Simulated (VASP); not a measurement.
# K2Pd (P4/mmm) in VASP: notebook

Runs on K2Pd. Level: r2SCAN. Tasks: single point.

Program: VASP 6.6.1. These are calculated values, not measurements. Logs are shortened: lines on timing, memory, paths and dates and some standing lists are left out, and cuts for length are marked.

## (1) The cell of the first run

It takes space group P4/mmm (No. 123, tetragonal). Conventional cell: a = 5.708 Å, b = 5.708 Å, c = 3.403 Å, α = 90.00°, β = 90.00°, γ = 90.00°. K (site symmetry mmm) has 4 Pd at 3.32 Å and 6 K at 3.40 to 4.04 Å within 4.4 Å. Pd (site symmetry 4/mmm) has 8 K at 3.32 Å and 2 Pd at 3.40 Å within 4.4 Å.

## (2) Single point, r2SCAN

File POSCAR:

```
K2Pd
1.0
    5.7079022412      0.0000000000      0.0000000000
    0.0000000000      5.7079022412      0.0000000000
    0.0000000000      0.0000000000      3.4025272427
K Pd
2 1
Direct
    0.0000000000      0.5000000000      0.5000000000
    0.5000000000      0.0000000000      0.5000000000
    0.0000000000      0.0000000000      0.0000000000
```

File INCAR.step1:

```
PREC = Accurate
ENCUT = 520
ISMEAR = 1
SIGMA = 0.1
LREAL = F
LASPH = T
NELM = 80
NBANDS = 21
GGA = PE
ALGO = Normal
EDIFF = 1E-4
LWAVE = T
LCHARG = F
```

File INCAR.step2:

```
PREC = Accurate
ENCUT = 520
EDIFF = 1E-7
ISMEAR = 1
SIGMA = 0.1
LREAL = F
LASPH = T
NELM = 80
ALGO = Normal
ISIF = 2
LWAVE = F
LCHARG = F
METAGGA = R2SCAN
LMIXTAU = T
NBANDS = 21
ISTART = 1
```

File KPOINTS:

```
regular mesh
0
Gamma
  8 8 12
```

Potentials or basis: VASP PAW PBE potentials, release 64 (K_sv, Pd).

The run is started by

```console
$ cat potpaw_PBE.64/K_sv/POTCAR potpaw_PBE.64/Pd/POTCAR > POTCAR
$ cp INCAR.step1 INCAR
$ mpirun -np 1 vasp_std > vasp.out
$ cp INCAR.step2 INCAR
$ mpirun -np 1 vasp_std > vasp.out
```

OUTCAR:

```text
PREC = Accurate
   ENCUT = 520
   EDIFF = 1E-7
   ISMEAR = 1
   LREAL = F
   LASPH = T
   NELM = 80
   ISIF = 2
   METAGGA = R2SCAN
   ISTART = 1

 ion  position               nearest neighbor table
   1  0.000  0.500  0.500-   3 3.32   3 3.32   3 3.32   3 3.32
   2  0.500  0.000  0.500-   3 3.32   3 3.32   3 3.32   3 3.32
   3  0.000  0.000  0.000-   1 3.32   2 3.32   1 3.32   2 3.32   1 3.32   1 3.32   2 3.32   2 3.32

  LATTYP: Found a simple tetragonal cell.
 ALAT       =     5.7079022412
 C/A-ratio  =     0.5961081846

  Lattice vectors:

 A1 = (   5.7079022412,   0.0000000000,   0.0000000000)
 A2 = (   0.0000000000,   5.7079022412,   0.0000000000)
 A3 = (   0.0000000000,   0.0000000000,   3.4025272427)

Analysis of symmetry for initial positions (statically):
=====================================================================
 Subroutine PRICEL returns:
 Original cell was already a primitive cell.

 Routine SETGRP: Setting up the symmetry group for a
 simple tetragonal supercell.

 Subroutine GETGRP returns: Found 16 space group operations
 (whereof 16 operations were pure point group operations)
 out of a pool of 16 trial point group operations.

The static configuration has the point symmetry D_4h.

Analysis of symmetry for dynamics (positions and initial velocities):
=====================================================================
 Subroutine PRICEL returns:
 Original cell was already a primitive cell.

 Routine SETGRP: Setting up the symmetry group for a
 simple tetragonal supercell.

 Subroutine GETGRP returns: Found 16 space group operations
 (whereof 16 operations were pure point group operations)
 out of a pool of 16 trial point group operations.

The dynamic configuration has the point symmetry D_4h.

 Subroutine INISYM returns: Found 16 space group operations
 (whereof 16 operations are pure point group operations),
 and found     1 'primitive' translations

----------------------------------------------------------------------------------------

                                     Primitive cell

  volume of cell :     110.8548

  direct lattice vectors                    reciprocal lattice vectors
     5.707902241  0.000000000  0.000000000     0.175195712  0.000000000  0.000000000
     0.000000000  5.707902241  0.000000000     0.000000000  0.175195712  0.000000000
     0.000000000  0.000000000  3.402527243     0.000000000  0.000000000  0.293899190

  length of vectors
     5.707902241  5.707902241  3.402527243     0.175195712  0.175195712  0.293899190

  position of ions in fractional coordinates (direct lattice)
     0.000000000  0.500000000  0.500000000
     0.500000000  0.000000000  0.500000000
     0.000000000  0.000000000  0.000000000

  ion indices of the primitive-cell ions
   primitive index   ion index
                 1           1
                 2           2
                 3           3

----------------------------------------------------------------------------------------

 KPOINTS: regular mesh

Automatic generation of k-mesh.
 Grid dimensions read from file:
 generate k-points for:    8    8   12

 Generating k-lattice:

  Cartesian coordinates                     Fractional coordinates (reciprocal lattice)
     0.021899464  0.000000000  0.000000000     0.125000000  0.000000000  0.000000000
     0.000000000  0.021899464  0.000000000     0.000000000  0.125000000  0.000000000
     0.000000000  0.000000000  0.024491599     0.000000000  0.000000000  0.083333333

  Length of vectors
     0.021899464  0.021899464  0.024491599

  Shift w.r.t. Gamma in fractional coordinates (k-lattice)
     0.000000000  0.000000000  0.000000000

 Subroutine IBZKPT returns following result:
 ===========================================

 Found    105 irreducible k-points:

 Following reciprocal coordinates:
            Coordinates               Weight
  0.000000  0.000000  0.000000      1.000000
  0.125000  0.000000  0.000000      4.000000
  0.250000  0.000000  0.000000      4.000000
  0.375000  0.000000  0.000000      4.000000
  0.500000  0.000000  0.000000      2.000000
  0.125000  0.125000  0.000000      4.000000
[... 16 lines left out ...]
  0.375000  0.125000  0.083333     16.000000
  0.500000  0.125000  0.083333      8.000000
 [... further k-points ...]
   k-points           NKPTS =    105   k-points in BZ     NKDIM =    105   number of bands    NBANDS=     21
   number of dos      NEDOS =    301   number of ions     NIONS =      3
   total plane-waves  NPLWV =  49392
   dimension x,y,z NGX =    42 NGY =   42 NGZ =   28
   dimension x,y,z NGXF=    84 NGYF=   84 NGZF=   56
   ions per type =               2   1
   NGX,Y,Z   is equivalent  to a cutoff of  12.23, 12.23, 13.68 a.u.
   NGXF,Y,Z  is equivalent  to a cutoff of  24.47, 24.47, 27.36 a.u.
 SYSTEM =  unknown system
   PREC   = accura    normal or accurate (medium, high low for compatibility)
   ISTART =      1    job   : 0-new  1-cont  2-samecut
   ICHARG =      0    charge: 1-file 2-atom 10-const
   ISPIN  =      1    spin polarized calculation?
   LNONCOLLINEAR =      F non collinear calculations
   LSORBIT =      F    spin-orbit coupling
   LASPH  =      T    aspherical Exc in radial PAW
   ENCUT  =  520.0 eV  38.22 Ry    6.18 a.u.  10.61 10.61  6.33*2*pi/ulx,y,z
   NELM   =     80;   NELMIN=  2; NELMDL=  0     # of ELM steps
   EDIFF  = 0.1E-06   stopping-criterion for ELM
   LREAL  =      F    real-space projection
   EDIFFG = 0.1E-05   stopping-criterion for IOM
   NSW    =      0    number of steps for IOM
   IBRION =     -1    ionic relax: 0-MD 1-quasi-New 2-CG
   NFREE  =      0    steps in history (QN), initial steepest desc. (CG)
   ISIF   =      2    stress and relaxation
   ISYM   =      2    0-nonsym 1-usesym 2-fastsym
   POTIM  = 0.5000    time-step for ionic-motion
   TEBEG  =    0.0;   TEEND  =   0.0 temperature during run
   PSTRESS=    0.0 pullay stress
   NELECT =      28.0000    total number of electrons
   NUPDOWN=      -1.0000    fix difference up-down
   EMIN   =  10.00;   EMAX   =-10.00  energy-range for DOS
   EFERMI =   0.00;   METHOD = LEGACY
   ISMEAR =     1;   SIGMA  =   0.10  broadening in eV -4-tet -1-fermi 0-gaus
   EFERMI_NEDOS =   21; number of points for ismear=-14 and -15
   IALGO  =     38    algorithm
   IMIX   =      4    mixing-type and parameters
     AMIX     =   0.40;   BMIX     =  1.00
     AMIX_MAG =   1.60;   BMIX_MAG =  1.00
  volume/ion in A,a.u.               =      36.95       249.36
  Fermi-wavevector in a.u.,A,eV,Ry     =   1.034847  1.955576 14.570579  1.070907
  Thomas-Fermi vector in A             =   2.169161
   LORBIT       =      0    0 simple, 1 ext, 2 COOP (PROOUT), +10 PAW based schemes
   METAGGA = R2SCAN    functional components
   LHFCALC =     F    Hartree Fock is set to
   AEXX    =    0.0000 exact exchange contribution
   IVDW    =     0    specifies the selected vdW correction
   LEPSILON=     F    determine dielectric tensor
   LRPA    =     F    only Hartree local field effects (RPA)
 non-spin polarized calculation
 Methfessel and Paxton  Order N= 1 SIGMA  =   0.10
  energy-cutoff  :      520.00
  volume of cell :      110.85
 maximum number of plane-waves:      3025
   NGX = 21   NGY = 21   NGZ = 13

 number of electron      28.0000007 magnetization

 Free energy of the ion-electron system (eV)
  ---------------------------------------------------
  ext. energy  EPLUGINS =         0.00000000
  ---------------------------------------------------
  free energy    TOTEN  =       -34.51481677 eV

  energy without entropy =      -34.51494606  energy(sigma->0) =      -34.51485987

 E-fermi :   1.7216     XC(G=0):  -7.9103

 val. band max:        1.7153752652   @ k =   0.2500   0.0000   0.0000
 cond. band min:       1.7222001304   @ k =   0.2500   0.1250   0.4167
 fundamental gap:      0.0068248652
 Fermi energy:         1.7215548057

 k-point     1 :       0.0000    0.0000    0.0000
  band No.  band energies     occupation
      1     -31.2631      2.00000
      2     -31.2432      2.00000
      3     -14.0914      2.00000
      4     -14.0914      2.00000
      5     -13.8520      2.00000
      6     -13.8520      2.00000
[... 13 lines left out ...]
     20       5.9485      0.00000
     21       9.0879      0.00000

 k-point     2 :       0.1250    0.0000    0.0000
  band No.  band energies     occupation
      1     -31.2623      2.00000
      2     -31.2439      2.00000
      3     -14.0891      2.00000
      4     -14.0882      2.00000
      5     -13.8578      2.00000
      6     -13.8554      2.00000
[... 13 lines left out ...]
     20       5.9191      0.00000
     21       8.3899      0.00000

 k-point     3 :       0.2500    0.0000    0.0000
  band No.  band energies     occupation
      1     -31.2601      2.00000
      2     -31.2460      2.00000
      3     -14.0831      2.00000
      4     -14.0799      2.00000
      5     -13.8725      2.00000
      6     -13.8641      2.00000
[... 13 lines left out ...]
     20       6.0657      0.00000
     21       7.5586      0.00000

 k-point     4 :       0.3750    0.0000    0.0000
  band No.  band energies     occupation
      1     -31.2568      2.00000
      2     -31.2492      2.00000
      3     -14.0760      2.00000
      4     -14.0710      2.00000
      5     -13.8882      2.00000
      6     -13.8735      2.00000
[... 13 lines left out ...]
     20       6.3156      0.00000
     21       7.0007      0.00000

 k-point     5 :       0.5000    0.0000    0.0000
  band No.  band energies     occupation
      1     -31.2531      2.00000
      2     -31.2528      2.00000
      3     -14.0727      2.00000
      4     -14.0671      2.00000
      5     -13.8951      2.00000
      6     -13.8777      2.00000
[... 13 lines left out ...]
     20       6.4069      0.00000
     21       6.8215      0.00000
[... 382 lines left out ...]
     20       6.0219      0.00000
     21       8.2423      0.00000

 k-point    22 :       0.2500    0.1250    0.0833
  band No.  band energies     occupation
      1     -31.2550      2.00000
      2     -31.2421      2.00000
      3     -14.0989      2.00000
      4     -14.0499      2.00000
      5     -13.8932      2.00000
      6     -13.8384      2.00000
[... 13 lines left out ...]
     20       6.2132      0.00000
     21       7.6403      0.00000

 k-point    23 :       0.3750    0.1250    0.0833
  band No.  band energies     occupation
      1     -31.2520      2.00000
      2     -31.2450      2.00000
      3     -14.0998      2.00000
      4     -14.0356      2.00000
      5     -13.9126      2.00000
      6     -13.8407      2.00000
[... 13 lines left out ...]
     20       6.4485      0.00000
     21       7.1028      0.00000

 k-point    24 :       0.5000    0.1250    0.0833
  band No.  band energies     occupation
      1     -31.2486      2.00000
      2     -31.2484      2.00000
      3     -14.0994      2.00000
      4     -14.0300      2.00000
      5     -13.9204      2.00000
      6     -13.8424      2.00000
[... 13 lines left out ...]
     20       6.5864      0.00000
     21       6.8580      0.00000

 [... further k-points ...]
[... 5 lines left out ...]
  --------------------------------------------------------------------------------------
  -------------------------------------------------------------------------------------
  Total        0.0156545      0.0156545     -0.0081328      0.0000000      0.0000000      0.0000000
  in kB        0.2262540      0.2262540     -0.1175427      0.0000000      0.0000000      0.0000000
  external PRESSURE =       0.1116551 kB  Pullay stress =       0.0000000 kB

 VOLUME and BASIS-vectors are now :
 -----------------------------------------------------------------------------
  energy-cutoff  :      520.00
  volume of cell :      110.85
      direct lattice vectors                 reciprocal lattice vectors
     5.707902241  0.000000000  0.000000000     0.175195712  0.000000000  0.000000000
     0.000000000  5.707902241  0.000000000     0.000000000  0.175195712  0.000000000
     0.000000000  0.000000000  3.402527243     0.000000000  0.000000000  0.293899190

 POSITION                                       TOTAL-FORCE (eV/Angst)
 -----------------------------------------------------------------------------------
      0.00000      2.85395      1.70126         0.000000      0.000000      0.000000
      2.85395      0.00000      1.70126         0.000000      0.000000      0.000000
      0.00000      0.00000      0.00000         0.000000      0.000000      0.000000
 -----------------------------------------------------------------------------------
    total drift:                                0.000000      0.000000     -0.000000

  FREE ENERGIE OF THE ION-ELECTRON SYSTEM (eV)
  ---------------------------------------------------
  free  energy   TOTEN  =       -34.5148167742 eV

  energy  without entropy=      -34.5149460645  energy(sigma->0) =      -34.51485987
```

It took 6.1 min on 1 thread of Intel Xeon 6975P-C (Granite Rapids), shared host; peak memory 0.39 GiB.

Results:

```yaml
Free_energy: -34.5148 eV
Pressure: 0.0 GPa
Band_gap_on_the_k_mesh: zero (bands 14 and 15 overlap by 2.08 eV)
```

Levels at points of the mesh, in eV from the Fermi level:
```csv
k point,band 11,band 12,band 13,band 14,band 15,band 16,band 17,band 18
"(0.00, 0.00, 0.00)",-2.01,-1.97,-1.42,-1.42,0.59,2.27,2.27,3.74
"(0.50, 0.00, 0.00)",-1.94,-1.66,-1.42,-1.37,-0.96,2.27,2.71,3.45
"(0.50, 0.50, 0.00)",-1.75,-1.36,-1.36,-1.31,0.04,0.04,0.75,4.32
"(0.00, 0.00, 0.50)",-1.72,-1.71,-1.57,0.65,1.08,2.06,2.06,3.01
"(0.50, 0.00, 0.50)",-1.86,-1.77,-1.59,1.12,1.41,1.53,2.74,3.07
"(0.50, 0.50, 0.50)",-1.89,-1.87,-1.74,0.92,1.85,2.40,3.39,3.39
```

Caveat: the PAW data sets were made with another functional, which shifts forces and pressure a little.

[end of part 1 of 2]
